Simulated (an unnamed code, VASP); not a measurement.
# MnS (Browneite): VASP beside the unnamed code

One calculation is typed for both programs; each brings its own data sets and cutoff. How far apart do they land?

Calculated with the unnamed code; plane waves, with VASP 6.6.1 beside it; single point at PBEsol.

## (1) The starting structure

Symmetry: F-43m, No. 216, cubic system. The conventional cell has a = 5.600 Å, b = 5.600 Å, c = 5.600 Å, α = 90.00°, β = 90.00°, γ = 90.00°. Nearest to Mn lie 4 S at 2.42 Å. Nearest to S lie 4 Mn at 2.42 Å. Farther neighbours and most contacts between anions are not listed.

Structure file:

```cif
data_structure
_symmetry_space_group_name_H-M 'P 1'
_symmetry_Int_Tables_number 1
_cell_length_a 3.9598
_cell_length_b 3.9598
_cell_length_c 7.9196
_cell_angle_alpha 60.000
_cell_angle_beta 60.000
_cell_angle_gamma 60.000
_cell_volume 87.81
loop_
_atom_site_label
_atom_site_type_symbol
_atom_site_fract_x
_atom_site_fract_y
_atom_site_fract_z
_atom_site_occupancy
Mn1 Mn 0.00000 0.00000 0.00000 1
Mn2 Mn 0.00000 0.00000 0.50000 1
S3 S 0.75000 0.75000 0.37500 1
S4 S 0.75000 0.75000 0.87500 1
```

## (2) VASP: single point, PBEsol

With cell and atoms fixed, the geometry can't cause a difference; cores, projectors, grids and the points listed under the comparison can.

Lines of VASP's logs that name or quote its potential files are left out.

The input, INCAR:

```
SYSTEM = MnS
PREC = Accurate
ENCUT = 400
EDIFF = 1E-05
NELM = 100
ISMEAR = 0
SIGMA = 0.05
LREAL = .FALSE.
ALGO = Normal
GGA = PS
NBANDS = 27
ISPIN = 2
MAGMOM = 4 -4 0 0
LMAXMIX = 4
LORBIT = 11
LWAVE = .FALSE.
LCHARG = .FALSE.
KPAR = 4
```

The input, POSCAR:

```
MnS
1.0
    0.0000000000      2.8000000000      2.8000000000
    2.8000000000      0.0000000000      2.8000000000
    5.6000000000      5.6000000000      0.0000000000
Mn S
2 2
Direct
    0.0000000000      0.0000000000      0.0000000000
    0.0000000000      0.0000000000      0.5000000000
    0.7500000000      0.7500000000      0.3750000000
    0.7500000000      0.7500000000      0.8750000000
```

The input, KPOINTS:

```
Automatic mesh
0
Gamma
6 6 6
0 0 0
```

The projector-augmented-wave data sets are Mn_pv and S (PBE family, release 64).

Run with:

```
> mpirun -np 4 vasp_std
```

Numbers of over 12 decimals in the logs are rounded to 6 here.

The program printed:

```text
[banner, memory and clock lines left out]
running    4 mpi-ranks, on    1 nodes
 distrk:  each k-point on    1 cores,    4 groups
 distr:  one band on    1 cores,    1 groups

 POSCAR found type information on POSCAR MnS
 POSCAR found :  2 types and       4 ions
|                                                                             |
|               ----> ADVICE to this user running VASP <----                  |
|                                                                             |
|     You enforced a specific xc type in the INCAR file but a different       |
|     [... a line on the potential file left out ...]
|     I HOPE YOU KNOW WHAT YOU ARE DOING!                                     |
|                                                                             |

 LDA part: xc-table for (Slater+PW92), standard interpolation
 POSCAR, INCAR and KPOINTS ok, starting setup
 FFT: planning ... GRIDC
 FFT: planning ... GRID_SOFT
 FFT: planning ... GRID
 WAVECAR not read
 entering main loop
       N       E                     dE             d eps       ncg     rms          rms(c)
DAV:   1     0.312424979210E+03    0.31242E+03   -0.18576E+04  3960   0.120E+03
DAV:   2    -0.752662836331E+01   -0.31995E+03   -0.30861E+03  3563   0.355E+02
DAV:   3    -0.318223397304E+02   -0.24296E+02   -0.23932E+02  4036   0.102E+02
DAV:   4    -0.324624091786E+02   -0.64007E+00   -0.63825E+00  4020   0.169E+01
DAV:   5    -0.324750220607E+02   -0.12613E-01   -0.12609E-01  4164   0.265E+00    0.146E+01
DAV:   6    -0.302330706215E+02    0.22420E+01   -0.24606E+01  4005   0.464E+01    0.153E+01
DAV:   7    -0.299579620804E+02    0.27511E+00   -0.37042E+00  3729   0.214E+01    0.834E+00
DAV:   8    -0.299722907740E+02   -0.14329E-01   -0.34932E-01  4277   0.365E+00    0.447E+00
DAV:   9    -0.299554131292E+02    0.16878E-01   -0.66243E-02  3827   0.250E+00    0.621E-01
DAV:  10    -0.299612195121E+02   -0.58064E-02   -0.22706E-02  3817   0.119E+00    0.231E-01
DAV:  11    -0.299619115030E+02   -0.69199E-03   -0.16795E-03  3738   0.235E-01    0.136E-01
DAV:  12    -0.299619988900E+02   -0.87387E-04   -0.44990E-04  3863   0.107E-01    0.113E-01
DAV:  13    -0.299620212268E+02   -0.22337E-04   -0.31966E-05  3362   0.436E-02    0.689E-02
DAV:  14    -0.299620395126E+02   -0.18286E-04   -0.23680E-05  3190   0.375E-02    0.140E-02
DAV:  15    -0.299620444474E+02   -0.49348E-05   -0.44326E-06  2073   0.163E-02
   1 F= -.29962044E+02 E0= -.29962044E+02  d E =-.174652E-19  mag=     0.0000
```

Hardware: 4 MPI ranks of AMD EPYC 7R43 (Zen 3), shared host.

OUTCAR, selected parts (step 2):

```text
ion  position               nearest neighbor table
   1  0.000  0.000  0.000-   4 2.42   4 2.42   3 2.42   4 2.42
   2  0.000  0.000  0.500-   3 2.42   3 2.42   3 2.42   4 2.42
   3  0.750  0.750  0.375-   1 2.42   2 2.42   2 2.42   2 2.42
   4  0.750  0.750  0.875-   1 2.42   2 2.42   1 2.42   1 2.42

  LATTYP: Found a trigonal (rhomboedric) cell.
 ALAT       =     6.8585712798
 COS(alpha) =     0.8333333333

 Subroutine GETGRP returns: Found  6 space group operations
 (whereof  6 operations were pure point group operations)

The static configuration has the point symmetry C_3v.

 Found     32 irreducible k-points:

   k-points           NKPTS =     32   k-points in BZ     NKDIM =     32   number of bands    NBANDS=     27

   dimension x,y,z NGX =    28 NGY =   28 NGZ =   54
   dimension x,y,z NGXF=    56 NGYF=   56 NGZF=  108

   ENCUT  =  400.0 eV  29.40 Ry    5.42 a.u.   6.46  6.46 12.91*2*pi/ulx,y,z

   NELECT =      38.0000    total number of electrons

 k-points in reciprocal lattice and weights: Automatic mesh
   0.00000000  0.00000000  0.00000000       0.005
   0.16666667  0.00000000  0.00000000       0.028
   0.33333333  0.00000000  0.00000000       0.028
   0.50000000  0.00000000  0.00000000       0.014
   0.16666667  0.16666667  0.00000000       0.028
   0.33333333  0.16666667  0.00000000       0.056
   0.50000000  0.16666667  0.00000000       0.056
  -0.33333333  0.16666667  0.00000000       0.056
  -0.16666667  0.16666667  0.00000000       0.028
[...]
0.00000000  0.00000000  0.50000000       0.005
   0.50000000  0.00000000  0.50000000       0.014

 average (electrostatic) potential at core
       1 -70.5543       2 -70.5543       3 -87.4809       4 -87.4809

 E-fermi :   4.2790

 spin component 1
 k-point     1 :       0.0000    0.0000    0.0000
  band No.  band energies     occupation
    ...
     15       1.6570      1.00000
     16       1.6570      1.00000
     17       3.0715      1.00000
     18       3.9725      1.00000
     19       3.9725      1.00000
     20       5.3114      0.00000
     21       5.3114      0.00000
     22       5.6291      0.00000
     23       6.5950      0.00000
     24       6.9411      0.00000
    ...

 k-point     2 :       0.1667    0.0000    0.0000
  band No.  band energies     occupation
    ...
     15       1.5614      1.00000
     16       1.6433      1.00000
     17       2.8201      1.00000
     18       3.3288      1.00000
     19       3.7090      1.00000
     20       5.1981      0.00000
     21       5.2834      0.00000
     22       6.0800      0.00000
     23       6.5197      0.00000
     24       6.7697      0.00000
    ...

 k-point     3 :       0.3333    0.0000    0.0000
  band No.  band energies     occupation
    ...
     15       1.4588      1.00000
     16       1.6125      1.00000
     17       2.2213      1.00000
     18       2.8502      1.00000
     19       3.2202      1.00000
     20       4.9442      0.00000
     21       5.3168      0.00000
     22       5.6188      0.00000
     23       6.0752      0.00000
     24       6.3647      0.00000
    ...

 k-point     4 :       0.5000    0.0000    0.0000
  band No.  band energies     occupation
    ...
     15       1.5936      1.00000
     16       1.6143      1.00000
     17       1.8667      1.00000
     18       2.7325      1.00000
     19       2.9795      1.00000
     20       4.9032      0.00000
     21       5.2626      0.00000
     22       5.4259      0.00000
     23       5.7924      0.00000
     24       6.0805      0.00000
    ...

 k-point     5 :       0.1667    0.1667    0.0000
  band No.  band energies     occupation
    ...
     15       1.5368      1.00000
     16       1.6256      1.00000
     17       2.8511      1.00000
     18       3.3231      1.00000
     19       3.6825      1.00000
     20       5.1296      0.00000
     21       5.3796      0.00000
     22       6.0846      0.00000
     23       6.4540      0.00000
     24       6.6399      0.00000
    ...

 k-point     6 :       0.3333    0.1667    0.0000
  band No.  band energies     occupation
    ...
     15       1.4456      1.00000
     16       1.6162      1.00000
     17       2.5263      1.00000
     18       2.8467      1.00000
     19       3.2387      1.00000
     20       5.0078      0.00000
     21       5.2400      0.00000
     22       5.7709      0.00000
     23       6.0581      0.00000
     24       6.4046      0.00000
    ...

  Total       -3.0248921     -3.0248921     -3.0248921     -0.8420937      0.8420937      0.8420937
  in kB      -55.1933025    -55.1933025    -55.1933025    -15.3651539     15.3651539     15.3651539
  external PRESSURE =     -55.1933025 kB  Pullay stress =       0.0000000 kB

  energy-cutoff  :      400.00
  volume of cell :       87.81
      direct lattice vectors                 reciprocal lattice vectors
     0.000000000  2.800000000  2.800000000    -0.178571429  0.178571429  0.178571429
     2.800000000  0.000000000  2.800000000     0.178571429 -0.178571429  0.178571429
     5.600000000  5.600000000  0.000000000     0.089285714  0.089285714 -0.089285714

 POSITION                                       TOTAL-FORCE (eV/Angst)
 -----------------------------------------------------------------------------------
      0.00000      0.00000      0.00000         0.198070      0.198070     -0.198070
      2.80000      2.80000      0.00000         0.198070      0.198070     -0.198070
      4.20000      4.20000      4.20000        -0.198070     -0.198070      0.198070
      7.00000      7.00000      4.20000        -0.198070     -0.198070      0.198070
 -----------------------------------------------------------------------------------
    total drift:                               -0.000367     -0.000367      0.000396

  FREE ENERGIE OF THE ION-ELECTRON SYSTEM (eV)
  ---------------------------------------------------
  free  energy   TOTEN  =       -29.9620444474 eV

  energy  without entropy=      -29.9620444474  energy(sigma->0) =      -29.96204445

 total charge
# of ion       s       p       d       tot
------------------------------------------
    1        0.259   6.206   4.929  11.393
    2        0.259   6.206   4.929  11.393
    3        1.309   2.406   0.000   3.714
    4        1.309   2.406   0.000   3.714
--------------------------------------------------
tot          3.135  17.222   9.857  30.215

 magnetization (x)
# of ion       s       p       d       tot
------------------------------------------
    1        0.032   0.049   4.070   4.151
    2       -0.032  -0.049  -4.070  -4.151
    3       -0.004  -0.032   0.000  -0.036
    4        0.004   0.032   0.000   0.036
--------------------------------------------------
tot          0.000   0.000   0.000   0.000

[... 1 further part left out ...]
```

The magnetic state follows from one typed start and may not be the lowest. LASPH is off, so gradient terms of the non-spherical density inside the spheres are left out; for open d or f shells this can shift gaps and moments.

## (3) the unnamed code: single point, PBEsol

The unnamed code runs on its default PAW (the set named soft_2) files.

The same cell, functional, mesh and smearing now go to the unnamed code, which takes its cutoff from its data sets.

The input, input.yaml:

```yaml
crystal:
  lattice:
    - [0.0, 2.8, 2.8]
    - [2.8, 0.0, 2.8]
    - [5.6, 5.6, 0.0]
  atoms:
    - { symbol: Mn, position: [0.0, 0.0, 0.0], spin: 4.0 }
    - { symbol: Mn, position: [0.0, 0.0, 0.5], spin: -4.0 }
    - { symbol: S, position: [0.75, 0.75, 0.375] }
    - { symbol: S, position: [0.75, 0.75, 0.875] }
hamiltonian:
  xc: pbesol
  pseudopotentials: { kind: paw }
magnetization:
  spin_polarized: true
kpoints:
  mp_grid: { grid: [6, 6, 6] }
scf:
  occupations: { method: gaussian, width: 0.05 }
  n_extra_bands: 11
output:
  forces: true
  stress: true
  eigenvalues: true
  write_density: true
  write_potential: true
  elf: true
  volumetric_format: npy
```

Run with:

```
> dft run input.yaml --threads 2 --pin off --max-ram 4608MiB --backend cpu --events-out ev --progress --plain --runs-dir out
```

The program printed:

```text
scf.n_extra_bands = 11 over 21 filled bands (N_el = 42.0): the run solves 32 bands
Engine: dft, x86_64-unknown-linux-gnu
Pseudopotentials: kind: paw
Pseudopotential: Mn, paw, valence charge 15, recommended cutoff 420 eV (normal), Mn.paw
Pseudopotential: S, paw, valence charge 6, recommended cutoff 420 eV (normal), S.paw
Functional definition: PBEsol
  exchange = pbesol_x
  correlation = pbesol_c
Crystal: 4 atoms, lattice volume = 87.808 Å³
Basis set: ecut = 420 eV, 1731 PW (Γ), exchange–correlation on 54×54×108 points (8 copies of the dense FFT grid, shifted against one another)
Bands: 32, of which v1, the nominal top of the filled ones, is band 21 counted from 1 (20 counted from 0)
Symmetry: 6 space group operations
Space group: R3m (ITA 160), of the structure as read, at distance tolerance 4.4e-5 Å
Magnetic group: BNS 160.68 (UNI 1298), of the structure as read, at distance tolerance 4.4e-5 Å
k-points: 32 of 216 (time reversal used)
Non-local potential: Mn, projectors of the file, l = 0: 3, l = 1: 2, l = 2: 3, l = 3: 1
Non-local potential: S, projectors of the file, l = 0: 2, l = 1: 2, l = 2: 2
PAW form: soft (Blöchl's): semilocal exchange-correlation on the pseudo side does not see the compensation charge
PAW frozen core: Mn, regenerated for the run's functional, and the local potential with it (the file was generated under x = pbe(κ = 0.804, μ = 0.219515), c = pbe(β = 0.066725))
PAW frozen core: S, regenerated for the run's functional, and the local potential with it (the file was generated under x = pbe(κ = 0.804, μ = 0.219515), c = pbe(β = 0.066725))
PAW one-centre angular grid: Mn, 590 points (default); XC on 64 Gauss nodes
PAW one-centre angular grid: S, 110 points (default); XC on 64 Gauss nodes
Initial density: superposition of atomic densities (chi_scale 0.1, normalization cell, long waves kept (reshape's long-wave potential 0.00 eV rms))
Starting moments: Σ|m| = 8 μB on 2 of 4 sites
Starting magnetic order: antiferromagnet; a translation exchanges its spin sublattices: spin-degenerate at every k-point
Initial wavefunctions: pseudopotential atomic-orbital guess
Functional: x = pbesol(κ = 0.804, μ = 0.123457), c = pbesol(β = 0.046)
SCF iter   1: F=—  HF=-9508.756976 eV  |F-HF|=—  |Δ(HF+E_count)|=         —  Δρ=5.27e-2 (↑5.27e-2 ↓5.27e-2)  dr2=4.19e0  dr2_m=1.22e0  M=0.000 μB ∫|m|=9.070 μB  β_m=0.30  ethr=3.10e-3  ⟨swp⟩=4.9  Hψ=3943  notcnv=0  defer=1
Mixer restart at iter 1: flushing history
preconditioner: auto → Resta (q_TF=auto, 2.413 Å⁻¹)  ε∞=6.8  [insulator: Δε(μ)=0.589 eV  Ē_g=8.416 eV  σ=0.050 eV  W_gap=1.00  n_scr=22 (ndim 8)  ℏωp=20.2 eV  f_vac=0.000  D(μ)=0.00/eV (n_scr^D=0)  ε∞_Penn≈6.8]
spin=Collinear: Resta preconditioning applied to the charge; magnetization (m = ρ↑ − ρ↓) channel mixes plain (no charge-response kernel on spin).
SCF iter   2: F=—  HF=-9508.873707 eV  |F-HF|=—  |Δ(HF+E_count)|=   1.17e-1  Δρ=2.76e-2 (↑2.76e-2 ↓2.76e-2)  dr2=1.03e0  dr2_m=4.15e-1  M=0.000 μB ∫|m|=9.099 μB  β_m=0.44  ethr=3.10e-3  ⟨swp⟩=3.4  Hψ=1979  notcnv=0  defer=179
SCF iter   3: F=—  HF=-9509.068054 eV  |F-HF|=—  |Δ(HF+E_count)|=   1.94e-1  Δρ=8.42e-3 (↑8.42e-3 ↓8.42e-3)  dr2=1.85e-1  dr2_m=2.86e-2  M=0.000 μB ∫|m|=9.097 μB  β_m=0.57  ethr=2.45e-3  ⟨swp⟩=2.0  Hψ=1360  notcnv=0  defer=179
SCF iter   4: F=—  HF=-9509.073587 eV  |F-HF|=—  |Δ(HF+E_count)|=   5.53e-3  Δρ=2.88e-3 (↑2.88e-3 ↓2.88e-3)  dr2=1.95e-2  dr2_m=2.29e-3  M=0.000 μB ∫|m|=9.107 μB  β_m=0.79  ethr=4.39e-4  ⟨swp⟩=2.8  Hψ=1777  notcnv=0  defer=164
SCF iter   5: F=—  HF=-9509.076394 eV  |F-HF|=—  |Δ(HF+E_count)|=   2.81e-3  Δρ=4.76e-4 (↑4.76e-4 ↓4.76e-4)  dr2=7.75e-4  dr2_m=1.27e-5  M=0.000 μB ∫|m|=9.122 μB  β_m=0.89  ethr=4.64e-5  ⟨swp⟩=2.0  Hψ=1564  notcnv=0  defer=164
SCF iter   6: F=—  HF=-9509.077198 eV  |F-HF|=—  |Δ(HF+E_count)|=   8.04e-4  Δρ=1.70e-4 (↑1.70e-4 ↓1.70e-4)  dr2=6.41e-5  dr2_m=7.40e-6  M=0.000 μB ∫|m|=9.123 μB  β_m=0.95  ethr=1.85e-6  ⟨swp⟩=2.0  Hψ=1409  notcnv=0  defer=164
SCF iter   7: F=—  HF=-9509.077295 eV  |F-HF|=—  |Δ(HF+E_count)|=   9.70e-5  Δρ=4.03e-5 (↑4.03e-5 ↓4.03e-5)  dr2=2.41e-6  dr2_m=8.00e-7  M=0.000 μB ∫|m|=9.122 μB  β_m=0.97  ethr=1.53e-7  ⟨swp⟩=2.0  Hψ=1422  notcnv=0  defer=164
SCF iter   8: F=—  HF=-9509.077299 eV  |F-HF|=—  |Δ(HF+E_count)|=   3.96e-6  Δρ=5.17e-6 (↑5.17e-6 ↓5.17e-6)  dr2=6.72e-8  dr2_m=4.24e-9  M=0.000 μB ∫|m|=9.123 μB  β_m=0.96  ethr=5.75e-9  ⟨swp⟩=2.0  Hψ=1412  notcnv=0  defer=164
SCF iter   9: F=-9509.077299 eV  HF=-9509.077299 eV  |F-HF|=7.19e-9  |Δ(HF+E_count)|=   1.59e-7  Δρ=1.90e-6 (↑1.90e-6 ↓1.90e-6)  dr2=8.69e-9  dr2_m=2.63e-10  M=0.000 μB ∫|m|=9.123 μB  ethr=1.60e-10  ⟨swp⟩=10.4  Hψ=7245  notcnv=0
SCF 1 converged in 9 iterations: F = -9509.077299 eV  dr2 = 8.69e-9
  greatest PAW one-centre occupation: 1.003 electrons in one spin orbital (limit 2), on the Mn atom at site 1 (counted from 0), in its partial waves of l = 1
SCF converged after 9 iterations
Magnetization: 0.0000 μB (21.0000 up, 21.0000 down)
Absolute magnetization: 9.1232 μB (∫|ρ↑−ρ↓|, with the PAW one-centre terms)
Spin contamination: 4.6607 ħ² per cell (⟨S²⟩ above its minimum at these occupations)
Per-site moments (μB) at R_I (Å): [(3.997107, 1.000259), (-3.997107, 1.000259), (-0.056346, 1.000259), (0.056346, 1.000259)]
Free energy (F): -9509.077299 eV
Harris-Foulkes:  -9509.077299 eV  (|F-HF|=7.19e-9)
Internal energy: -9509.077299 eV  (E = F + TS)
E sigma→0 (E₀):  -9509.077299 eV
Fermi energy:    7.302911 eV
--- Per-component energies (eV) ---
  E_band       = -714.894818
  E_kinetic    = 810.135540
  E_local      = -5593.803280  (includes V_loc(G=0)·N_el)
  E_nonlocal   = 561.315788
  E_hartree    = 2292.625148
  E_xc         = -411.131536
  E_vxc        = -455.819775  (∫ρ·V_xc dr)
  E_paw        = -3720.487813  (= ΣΔE_a)
  E_vpaw       = -621.980716  (= ΣTr[D̂ρ^β])
  E_aug_tail   = -0.000016  (compensation charges beyond the density's cutoff)
  E_ewald      = -3448.194329
  E_core_change = 0.463199  (= ΣΔE_core)
  E_smearing   = -0.000000  (= −TS)
  E_closure    = 0.000000  (closes the sum)
  Σ components = -9509.077299   (vs F -9509.077299, Δ=0.00e0)
--- Forces (eV/Å), atoms counted from 1 ---
  atom   1  Mn     0.19814989     0.19814989    -0.19814989
  atom   2  Mn     0.19814989     0.19814989    -0.19814989
  atom   3  S     -0.19815358    -0.19815358     0.19815358
  atom   4  S     -0.19815358    -0.19815358     0.19815358
  max |Σ_I F_I| component: 7.38e-6 eV/Å
--- Stress (GPa, compression-positive) ---
       -5.233510      -1.540482       1.540482
       -1.540482      -5.233510       1.540482
        1.540482       1.540482      -5.233510
  P = ⅓ Tr σ = -5.2335 GPa (-52.335 kbar)
--- Band table (eV; the first three rows and the last of 64) ---
  k-point 0 ↑: bands = [... 17 lower, 4.6269, 6.0428, 6.9431, 6.9431, 8.2934, 8.2934, 8.5754, 9.5712, ... 7 higher]
  k-point 1 ↑: bands = [... 17 lower, 4.6052, 6.0048, 6.9364, 6.9364, 8.3173, 8.3173, 8.7231, 9.5702, ... 7 higher]
  k-point 2 ↑: bands = [... 17 lower, 4.5602, 5.9541, 6.9234, 6.9234, 8.3652, 8.3652, 8.9143, 9.7017, ... 7 higher]
  k-point 31 ↓: bands = [... 17 lower, 4.7251, 5.1295, 5.3501, 5.3857, 7.6690, 8.1912, 8.5684, 8.6569, ... 7 higher]
```

Run time: 5.5 s. Hardware: 2 threads of Intel Xeon Platinum 8375C at 2.90GHz (Ice Lake), shared host; peak memory 0.49 GiB; 10 s of CPU time.

Reading the cycles: dr2 is the Hartree energy of the density residual (eV), the measure of convergence; HF is the Harris–Foulkes estimate of the energy, which meets the free energy F at convergence.

The run ends at a pressure of -5.23 GPa, with forces up to 0.34 eV/Å.

## (4) Differences

Known differences besides the PAW data sets themselves: the data sets hold 42 valence electrons in the unnamed code (default PAW (the set named soft_2) files) and 38 in VASP; the cutoff is 420 eV in the unnamed code and 400 eV in VASP; the unnamed code makes its cores anew for this functional, VASP keeps those of its PBE data sets; VASP leaves aspherical gradient terms in its spheres out (LASPH is not set), the unnamed code keeps them; site moments are counted in spheres of each program's own size. Total energies have different zeros and are not compared.

Both answers:

| quantity | unnamed code | VASP | difference |
| --- | --- | --- | --- |
| pressure (GPa) | -5.23 | -5.52 | +0.29 |
| gap on the k mesh (eV) | 0.724 | 0.721 | +0.003 |
| moment on Mn1 (μB) | 4.00 | 4.15 | -0.15 |
| moment on Mn2 (μB) | -4.00 | -4.15 | +0.15 |
| moment on S3 (μB) | -0.06 | -0.04 | -0.02 |
| moment on S4 (μB) | 0.06 | 0.04 | +0.02 |

Forces (eV/Å; atoms numbered as in POSCAR):

| atom | unnamed code x, y, z | VASP x, y, z |
| --- | --- | --- |
| Mn1 | 0.198, 0.198, -0.198 | 0.198, 0.198, -0.198 |
| Mn2 | 0.198, 0.198, -0.198 | 0.198, 0.198, -0.198 |
| S3 | -0.198, -0.198, 0.198 | -0.198, -0.198, 0.198 |
| S4 | -0.198, -0.198, 0.198 | -0.198, -0.198, 0.198 |

The forces differ by 0.1 meV/Å r.m.s., which is 0.0 % of the r.m.s. force of 0.20 eV/Å (both taken over all components).

## (5) Summary of results

| Item | Value |
| --- | --- |
| difference in gap on the k mesh (single point, PBEsol) | 0.0028 eV |

The difference in gap on the k mesh is 0.0028 eV (single point, PBEsol), within the 0.08 eV picked in this series as the mark of a large difference. Differences of this kind measure data sets and numerical settings, not the functional's error against experiment.

[Lines on the potential files, build, host, timing and source positions are cut from VASP's logs without a mark.]

[Logs are printed without paths, hosts, clocks, repeated set-up lines and the standing remarks that a program may print on its own settings, such as how far it seeks lower states.]

[Hosts, paths, dates, database ids (printed as entryN), source tags and the programs' standing remarks are cut or masked in the printed files.]
